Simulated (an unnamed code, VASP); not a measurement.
# B2O3 in two plane-wave programs, part 2 of 2

One calculation is typed for both programs; each brings its own data sets. How far apart do they land? The cell is taken from a series of runs on this material, whose earlier steps may have relaxed, scaled, displaced or heated it; both programs get it as it stands.

VASP 6.6.1 and the unnamed code.

So far: Set-up; VASP: dielectric response, LDA.

**2. VASP: dielectric response, LDA (continued)**

Level of this step: LDA; plane waves and PAW (B, O) (VASP).

Numbers of over 12 decimals in the logs are rounded to 6 here.

From OUTCAR (step 2):

```text
ion  position               nearest neighbor table
   1  0.395  0.230  0.224-  13 1.36   7 1.37  12 1.38
   2  0.770  0.166  0.558-  14 1.36   8 1.37  11 1.38
   3  0.834  0.605  0.891-  15 1.36   9 1.37  10 1.38
   4  0.230  0.395  0.776-  14 1.36  10 1.37   9 1.38
   5  0.166  0.770  0.442-  13 1.36  11 1.37   8 1.38
   6  0.605  0.834  0.109-  15 1.36  12 1.37   7 1.38
   7  0.601  0.148  0.128-   1 1.37   6 1.38
   8  0.852  0.453  0.462-   2 1.37   5 1.38
   9  0.547  0.399  0.795-   3 1.37   4 1.38
  10  0.148  0.601  0.872-   4 1.37   3 1.38
  11  0.453  0.852  0.538-   5 1.37   2 1.38
  12  0.399  0.547  0.205-   6 1.37   1 1.38
  13  0.161  0.000  0.333-   1 1.36   5 1.36
  14  0.000  0.161  0.667-   4 1.36   2 1.36
  15  0.839  0.839  0.000-   3 1.36   6 1.36

  LATTYP: Found a hexagonal cell.
 ALAT       =     4.3358000000
 C/A-ratio  =     1.9234512662

 Subroutine GETGRP returns: Found  6 space group operations
 (whereof  2 operations were pure point group operations)

The static configuration has the point symmetry C_2 .
 The point group associated with its full space group is D_3 .

 Found     24 irreducible k-points:

   k-points           NKPTS =     24   k-points in BZ     NKDIM =     24   number of bands    NBANDS=     51

   dimension x,y,z NGX =    32 NGY =   32 NGZ =   64
   dimension x,y,z NGXF=    64 NGYF=   64 NGZF=  128

   ENCUT  =  520.0 eV  38.22 Ry    6.18 a.u.   8.06  8.06 15.51*2*pi/ulx,y,z

   NELECT =      72.0000    total number of electrons

 k-points in reciprocal lattice and weights: Automatic mesh
   0.00000000  0.00000000  0.00000000       0.007
   0.16666667  0.00000000  0.00000000       0.042
   0.33333333  0.00000000  0.00000000       0.042
   0.50000000  0.00000000  0.00000000       0.021
   0.16666667  0.16666667  0.00000000       0.042
   0.33333333  0.16666667  0.00000000       0.083
   0.33333333  0.33333333  0.00000000       0.014
   0.00000000  0.00000000  0.25000000       0.014
   0.16666667  0.00000000  0.25000000       0.042
[...]
0.33333333  0.16666667  0.50000000       0.083
   0.33333333  0.33333333  0.50000000       0.014

 average (electrostatic) potential at core
       1 -36.3582       2 -36.3582       3 -36.3582       4 -36.3582       5 -36.3582
       6 -36.3582       7 -74.4373       8 -74.4373       9 -74.4373      10 -74.4373
      11 -74.4373      12 -74.4373      13 -74.5413      14 -74.5413      15 -74.5413

  Total       -2.5383432     -2.5383432     -1.9428606      0.0000000      0.0000000     -0.0000000
  in kB      -29.9530730    -29.9530730    -22.9262317      0.0000000      0.0000000     -0.0000000
  external PRESSURE =     -27.6107925 kB  Pullay stress =       0.0000000 kB

  energy-cutoff  :      520.00
  volume of cell :      135.77
      direct lattice vectors                 reciprocal lattice vectors
     4.335800000  0.000000000  0.000000000     0.230637945  0.133158879  0.000000000
    -2.167900000  3.754912946  0.000000000     0.000000000  0.266317759  0.000000000
     0.000000000  0.000000000  8.339700000     0.000000000  0.000000000  0.119908390

 POSITION                                       TOTAL-FORCE (eV/Angst)
 -----------------------------------------------------------------------------------
      1.21598      0.86325      1.87143         0.152262      0.296612     -0.097181
      2.98021      0.62144      4.65133        -0.333004     -0.016443     -0.097181
      2.30751      2.27022      7.43123         0.180742     -0.280169     -0.097181
      0.13961      1.48469      6.46827         0.180742      0.280169      0.097181
     -0.95192      2.89166      3.68837         0.152262     -0.296612      0.097181
      0.81231      3.13347      0.90847        -0.333004      0.016443      0.097181
      2.28518      0.55460      1.06915        -0.132476     -0.139963      0.105163
      2.71291      1.70173      3.84905         0.187450     -0.044746      0.105163
      1.50561      1.49859      6.62895        -0.054974      0.184709      0.105163
     -0.66229      2.25633      7.27055        -0.054974     -0.184709     -0.105163
      0.11728      3.20031      4.49065        -0.132476      0.139963     -0.105163
      0.54501      2.05319      1.71075         0.187450      0.044746     -0.105163
      0.69676      0.00000      2.77990        -0.109165     -0.000000      0.000000
     -0.34838      0.60341      5.55980         0.054582     -0.094539     -0.000000
      1.81952      3.15150      0.00000         0.054582      0.094539     -0.000000
 -----------------------------------------------------------------------------------
    total drift:                                0.000029      0.000054      0.000000

 MACROSCOPIC STATIC DIELECTRIC TENSOR (including local field effects in DFT)
 ------------------------------------------------------
           2.916386     0.000000     0.000000
          -0.000000     2.916386     0.000000
           0.000000     0.000000     2.849107
 ------------------------------------------------------

 PIEZOELECTRIC TENSOR (including local field effects)  for field in x, y, z        (C/m^2)
          XX          YY          ZZ          XY          YZ          ZX
  --------------------------------------------------------------------------------
  x    -0.39935     0.39935     0.00000     0.00000     0.10062     0.00000
  y    -0.00000     0.00000     0.00000     0.39935    -0.00000    -0.10062
  z     0.00000     0.00000     0.00000     0.00000     0.00000     0.00000

 BORN EFFECTIVE CHARGES (including local field effects) (in |e|, cummulative output)
 ---------------------------------------------------------------------------------
 ion    1
    1     2.23431    -0.38997    -0.39832
    2    -0.66437     2.92562    -0.13205
    3    -0.55510    -0.71846     2.31140
 ion    2
    1     2.29625     0.70014     0.31352
    2     0.42573     2.86368    -0.27893
    3     0.89975    -0.12150     2.31140
 ion    3
    1     3.20934     0.10144     0.08480
    2    -0.17296     1.95060     0.41098
    3    -0.34465     0.83996     2.31140
 ion    4
    1     3.20934    -0.10144    -0.08480
    2     0.17296     1.95060     0.41098
    3     0.34465     0.83996     2.31140
 ion    5
    1     2.23431     0.38997     0.39832
    2     0.66437     2.92562    -0.13205
    3     0.55510    -0.71846     2.31140
 ion    6
    1     2.29625    -0.70014    -0.31352
    2    -0.42573     2.86368    -0.27893
    3    -0.89975    -0.12150     2.31140
 ion    7
    1    -1.75280     0.82493     0.48082
    2     0.91361    -1.88700    -0.24863
    3     0.69572    -0.23034    -1.34595
 ion    8
    1    -1.10064    -0.53709    -0.02509
    2    -0.44840    -2.53916     0.54071
    3    -0.14838     0.71768    -1.34595
 ion    9
    1    -2.60626    -0.42087    -0.45573
    2    -0.33218    -1.03354    -0.29209
    3    -0.54734    -0.48734    -1.34595
 ion   10
    1    -2.60626     0.42087     0.45573
    2     0.33218    -1.03354    -0.29209
    3     0.54734    -0.48734    -1.34595
 ion   11
    1    -1.75280    -0.82493    -0.48082
    2    -0.91361    -1.88700    -0.24863
    3    -0.69572    -0.23034    -1.34595
 ion   12
    1    -1.10064     0.53709     0.02509
    2     0.44840    -2.53916     0.54071
    3     0.14838     0.71768    -1.34595
 ion   13
    1    -1.20470    -0.00000     0.00000
    2     0.00000    -1.83556     0.69106
    3    -0.00000     1.10360    -1.93090
 ion   14
    1    -1.67785    -0.27317    -0.59847
[...]
2     0.27317    -1.36242    -0.34553
    3     0.95575    -0.55180    -1.93090
```

Energies printed during the response cycles are not total energies of the cell.

**3. The unnamed code: dielectric response, LDA**

The unnamed code runs on its PAW soft_1 files.

The same cell, functional (in two slightly different forms) and mesh now go to the unnamed code, which takes its cutoff from its data sets.

File input.yaml:

```yaml
crystal:
  lattice:
    - [4.3358, 0.0, 0.0]
    - [-2.1679, 3.7549129457, 0.0]
    - [0.0, 0.0, 8.3397]
  atoms:
    - { symbol: B, position: [0.3954, 0.2299, 0.2244] }
    - { symbol: B, position: [0.7701, 0.1655, 0.5577333333] }
    - { symbol: B, position: [0.8345, 0.6046, 0.8910666667] }
    - { symbol: B, position: [0.2299, 0.3954, 0.7756] }
    - { symbol: B, position: [0.1655, 0.7701, 0.4422666667] }
    - { symbol: B, position: [0.6046, 0.8345, 0.1089333333] }
    - { symbol: O, position: [0.6009, 0.1477, 0.1282] }
    - { symbol: O, position: [0.8523, 0.4532, 0.4615333333] }
    - { symbol: O, position: [0.5468, 0.3991, 0.7948666667] }
    - { symbol: O, position: [0.1477, 0.6009, 0.8718] }
    - { symbol: O, position: [0.4532, 0.8523, 0.5384666667] }
    - { symbol: O, position: [0.3991, 0.5468, 0.2051333333] }
    - { symbol: O, position: [0.1607, 0.0, 0.3333333333] }
    - { symbol: O, position: [0.0, 0.1607, 0.6666666667] }
    - { symbol: O, position: [0.8393, 0.8393, 0.0] }
kpoints:
  mp_grid: { grid: [6, 6, 4] }
hamiltonian:
  xc: lda
  pseudopotentials: { kind: paw, paw: { folder: soft_1 }, xc_functional: pbe }
scf:
  occupations: { method: fixed }
dielectric: {}
```

Started as:

```console
dft run input.yaml --threads 3 --pin off --max-ram 92160MiB --backend cuda --events-out ev --progress --plain --runs-dir out --devices 1 --max-vram 13GiB
```

Output:

```text
GPUs: using 1 of 1 available (devices: 1).
Engine: dft, x86_64-unknown-linux-gnu
Pseudopotentials: kind: paw
Pseudopotential: B, paw, valence charge 3, recommended cutoff 420 eV (normal), soft_1/B.paw
Pseudopotential: O, paw, valence charge 6, recommended cutoff 420 eV (normal), soft_1/O.paw
Functional definition: SPW92
  exchange = slater_x
  correlation = pw_c
device memory: the entry about to start is reckoned to put 2.9 GiB on a device that reports 54.2 GiB free (of which the cap on the GPU budget leaves the run 13.0 GiB)
GPU FFT provider: cuFFT
GPU libraries: cuBLAS 13.8.2, cuFFT 12.4.0, cuSOLVER 12.3.4
Crystal: 15 atoms, lattice volume = 135.775 Å³
Basis set: ecut = 420 eV, 2685 PW (Γ), exchange–correlation on 60×60×120 points (8 copies of the dense FFT grid, shifted against one another)
Bands: 51, of which v1, the nominal top of the filled ones, is band 36 counted from 1 (35 counted from 0)
Symmetry: 6 space group operations
k-points: 76 of 144 (irreducible under 1 space group operation, time reversal used)
Non-local potential: B, projectors of the file, l = 0: 2, l = 1: 2, l = 2: 1
Non-local potential: O, projectors of the file, l = 0: 2, l = 1: 2, l = 2: 1
PAW form: soft (Blöchl's): semilocal exchange-correlation on the pseudo side does not see the compensation charge
PAW frozen core: B, regenerated for the run's functional, and the local potential with it (the file was generated under x = pbe(κ = 0.804, μ = 0.219515), c = pbe(β = 0.066725))
PAW frozen core: O, regenerated for the run's functional, and the local potential with it (the file was generated under x = pbe(κ = 0.804, μ = 0.219515), c = pbe(β = 0.066725))
PAW one-centre angular grid: B, 110 points (default); XC on 64 Gauss nodes
PAW one-centre angular grid: O, 110 points (default); XC on 64 Gauss nodes
Initial density: superposition of atomic densities (chi_scale 0.1, normalization cell, long waves kept (reshape's long-wave potential 0.01 eV rms))
Initial wavefunctions: pseudopotential atomic-orbital guess
GPU buffer pool allocated for 54000 grid points (all kernels)
GPU transforms: local potential and band sums: pruned to the plane-wave sphere, on 30×30×60
Functional: x = slater, c = lda
SCF iter   1: F=—  HF=-5915.664837 eV  |F-HF|=—  |Δ(HF+E_count)|=         —  Δρ=1.29e-1  dr2=1.81e1  ethr=3.10e-3  ⟨swp⟩=5.0  Hψ=13533  notcnv=0  defer=981
preconditioner: auto → Resta (q_TF=auto, 2.455 Å⁻¹)  ε∞=3.1  [insulator: Δε(μ)=7.498 eV  Ē_g=18.846 eV  n_scr=36 (ndim 8)  ℏωp=27.0 eV  f_vac=0.000  ε∞_Penn≈3.1]
SCF iter   2: F=—  HF=-5910.566407 eV  |F-HF|=—  |Δ(HF+E_count)|=    5.10e0  Δρ=4.81e-2  dr2=1.80e0  ethr=3.10e-3  ⟨swp⟩=2.9  Hψ=7897  notcnv=0  defer=978
SCF iter   3: F=—  HF=-5910.032651 eV  |F-HF|=—  |Δ(HF+E_count)|=   5.34e-1  Δρ=2.03e-2  dr2=4.12e-1  ethr=2.49e-3  ⟨swp⟩=2.4  Hψ=3943  notcnv=0  defer=983
SCF iter   4: F=—  HF=-5909.899313 eV  |F-HF|=—  |Δ(HF+E_count)|=   1.33e-1  Δρ=2.79e-3  dr2=4.80e-3  ethr=5.73e-4  ⟨swp⟩=2.7  Hψ=7111  notcnv=0  defer=986
SCF iter   5: F=—  HF=-5909.900888 eV  |F-HF|=—  |Δ(HF+E_count)|=   1.58e-3  Δρ=7.81e-4  dr2=6.18e-4  ethr=6.67e-6  ⟨swp⟩=2.4  Hψ=5941  notcnv=0  defer=986
SCF iter   6: F=—  HF=-5909.900823 eV  |F-HF|=—  |Δ(HF+E_count)|=   6.53e-5  Δρ=2.85e-4  dr2=7.54e-5  ethr=8.58e-7  ⟨swp⟩=2.0  Hψ=5679  notcnv=0  defer=986
SCF iter   7: F=—  HF=-5909.900680 eV  |F-HF|=—  |Δ(HF+E_count)|=   1.42e-4  Δρ=5.40e-5  dr2=2.58e-6  ethr=1.05e-7  ⟨swp⟩=2.0  Hψ=5930  notcnv=0  defer=948
SCF iter   8: F=—  HF=-5909.900779 eV  |F-HF|=—  |Δ(HF+E_count)|=   9.87e-5  Δρ=1.07e-5  dr2=1.36e-7  ethr=3.58e-9  ⟨swp⟩=2.8  Hψ=6209  notcnv=0  defer=717
SCF iter   9: F=—  HF=-5909.900779 eV  |F-HF|=—  |Δ(HF+E_count)|=   4.09e-8  Δρ=1.22e-6  dr2=1.63e-9  ethr=1.88e-10  ⟨swp⟩=2.9  Hψ=6712  notcnv=0  defer=717
SCF iter  10: F=-5909.900779 eV  HF=-5909.900779 eV  |F-HF|=6.37e-12  |Δ(HF+E_count)|=  1.70e-10  Δρ=1.53e-7  dr2=2.53e-11  ethr=1.00e-12  ⟨swp⟩=15.6  Hψ=20920  notcnv=0
SCF 1 converged in 10 iterations: F = -5909.900779 eV  dr2 = 2.53e-11
  greatest PAW one-centre occupation: 0.857 electrons in one spin orbital (limit 2), on the O atom at site 14 (counted from 0), in its partial waves of l = 0
the response reads at least the filled bands of the reference SCF and the lowest empty band at each k-point, and that SCF's band table does not vouch for those bands. The notice of the band table in this run's record says why
device memory: the entry about to start is reckoned to put 0.1 GiB (of the 0.4 GiB reckoned in all, the device holds 0.3 GiB already) on a device that reports 54.6 GiB free (of which the cap on the GPU budget leaves the run 12.8 GiB)
device memory: the entry about to start is reckoned to put 2.6 GiB (of the 2.8 GiB reckoned in all, the device holds 0.3 GiB already) on a device that reports 54.3 GiB free (of which the cap on the GPU budget leaves the run 12.8 GiB)
DFPT response loops at Γ: preconditioner auto → Resta (q_TF=auto, 2.455 Å⁻¹)  ε∞=3.1 (no band partly filled); β = 1.00, the filter's whole step (`scf.mixing.beta` (0.50) is not read by the response loops at its default; to damp them type it under 1.00, their step now; it binds the ground state too); Broyden in place of MSR1
SCF converged after 10 iterations
Free energy (F): -5909.900779 eV
Harris-Foulkes:  -5909.900779 eV  (|F-HF|=6.37e-12)
Internal energy: -5909.900779 eV  (E = F + TS)
E sigma→0 (E₀):  -5909.900779 eV
Fermi energy:    2.345223 eV
--- Per-component energies (eV) ---
  E_band       = -335.453192
  E_kinetic    = 1818.283282
  E_local      = -4042.357987  (includes V_loc(G=0)·N_el)
  E_nonlocal   = 548.764577
  E_hartree    = 1402.795991
  E_xc         = -819.795744
  E_vxc        = -1033.232998  (∫ρ·V_xc dr)
  E_paw        = -1810.375460  (= ΣΔE_a)
  E_vpaw       = -432.509356  (= ΣTr[D̂ρ^β])
  E_aug_tail   = 0.007437  (compensation charges beyond the density's cutoff)
  E_ewald      = -3008.370174
  E_core_change = 1.147299  (= ΣΔE_core)
  E_smearing   = -0.000000  (= −TS)
  E_closure    = 0.000000  (closes the sum)
  Σ components = -5909.900779   (vs F -5909.900779, Δ=0.00e0)
--- Band table (eV; the first three rows and the last of 76) ---
  k-point 0: bands = [... 32 lower, 1.9017, 1.9017, 1.9920, 2.0630, 8.7965, 9.0088, 9.0088, 9.6839, ... 11 higher]
  k-point 1: bands = [... 32 lower, 1.7826, 1.9550, 2.0590, 2.0631, 8.7441, 8.7478, 9.3241, 9.9460, ... 11 higher]
  k-point 2: bands = [... 32 lower, 1.8038, 1.8038, 2.1177, 2.1177, 8.6749, 8.6749, 9.4694, 10.6360, ... 11 higher]
  k-point 75: bands = [... 32 lower, 2.1386, 2.2217, 2.2758, 2.2913, 9.0430, 10.1898, 10.8166, 10.9052, ... 11 higher]
--- Dielectric response (ions clamped): 2 representative field directions + reference, on 76 of 144 k-points (Σ response iterations 18) ---
  k mesh reduced under 1 symmetry operation, with k and −k counted as one. Each operation leaves every solved perturbation unchanged. A smaller set is not considered because the run solves the response to a homogeneous field
  ε∞ (high-frequency dielectric tensor):
        2.916070     0.000000    -0.000000
        0.000000     2.916070    -0.000000
        0.000000    -0.000000     2.849219
  Born effective charges Z* (e; rows j = field, columns β = displacement):
    site 0:
         2.23094   -0.39409   -0.40646
        -0.66942    2.92407   -0.13670
        -0.56287   -0.72341    2.30535
    site 1:
         2.29027    0.70367    0.32162
         0.42835    2.86473   -0.28365
         0.90793   -0.12575    2.30535
    site 2:
         3.21130    0.10341    0.08484
        -0.17192    1.94371    0.42035
        -0.34506    0.84916    2.30535
    site 3:
         3.21130   -0.10341   -0.08484
         0.17192    1.94371    0.42035
         0.34506    0.84916    2.30535
    site 4:
         2.23094    0.39409    0.40646
         0.66942    2.92407   -0.13670
         0.56287   -0.72341    2.30535
    site 5:
         2.29027   -0.70367   -0.32162
        -0.42835    2.86473   -0.28365
        -0.90793   -0.12575    2.30535
    site 6:
        -1.75268    0.83016    0.48726
         0.91914   -1.88679   -0.25117
         0.70101   -0.23304   -1.33997
    site 7:
[...]
site 8:
[...]
site 9:
[...]
site 10:
[...]
site 11:
[...]
site 12:
[...]
-0.00000   -1.83385    0.70107
         0.00000    1.11382   -1.93077
    site 13:
        -1.67469   -0.27566   -0.60714
        -0.27566   -1.35638   -0.35053
        -0.96460   -0.55691   -1.93077
    site 14:
        -1.67469    0.27566    0.60714
         0.27566   -1.35638   -0.35053
         0.96460   -0.55691   -1.93077
  Z* charge neutrality: 4.734e-6 e pre-enforcement
  k-mesh period / interband length: 26.0 Å / 0.95 Å = 27.34 at k = (0.0000, 0.0000, 0.0000), direct gap 6.734 eV — 14 or more, which is no proof of convergence
```

Wall time 36 s (1 × NVIDIA H100 80GB HBM3 (shared by up to 6 runs) with 3 threads of AMD EPYC 7R13 (Zen 3), shared host); peak memory 2.3 GiB.

Reading the cycles: dr2 is the Hartree energy of the density residual (eV), the measure of convergence; HF is the Harris–Foulkes estimate of the energy, which meets the free energy F at convergence.

**4. Side by side**

Known differences besides the potentials themselves: fixed occupations in the unnamed code, narrow Gaussian smearing in VASP; the cutoff is 420 eV in the unnamed code and 520 eV in VASP; VASP's log shows a relativistic correction to its local exchange, the unnamed code's none. Total energies have different zeros and are not compared.

The two programs side by side:

```
                                    quantity  unnamed  VASP  difference
                                       ε∞ xx    2.92   2.92     -0.01 %
                                       ε∞ yy    2.92   2.92     -0.01 %
                                       ε∞ zz    2.85   2.85     +0.00 %
Born charge of B1 (mean of the diagonal) (e)    2.49   2.49        0.00
Born charge of O7 (mean of the diagonal) (e)   -1.66  -1.66        0.00
```

**5. Results**

```yaml
difference_in_eps_infinity_xx_dielectric_response_lda: -0.011 %
```

In words: The difference in ε∞ xx is -0.011 % (dielectric response, LDA), within the 5 % picked in this series as the mark of a large difference. Such differences can come from data sets, numerical settings and the points named under the comparisons, not from the functional's error against experiment.

[Lines on the potential files, build, host, timing and source positions are cut from VASP's logs without a mark.]

[Logs are printed without paths, hosts, clocks, repeated set-up lines and the standing remarks that a program may print on its own settings, such as how far it seeks lower states.]

[Hosts, paths, dates, database ids (printed as entryN), source tags and the programs' standing remarks are cut or masked in the printed files.]

[VASP runs that did not converge can be left out without a line of their own.]
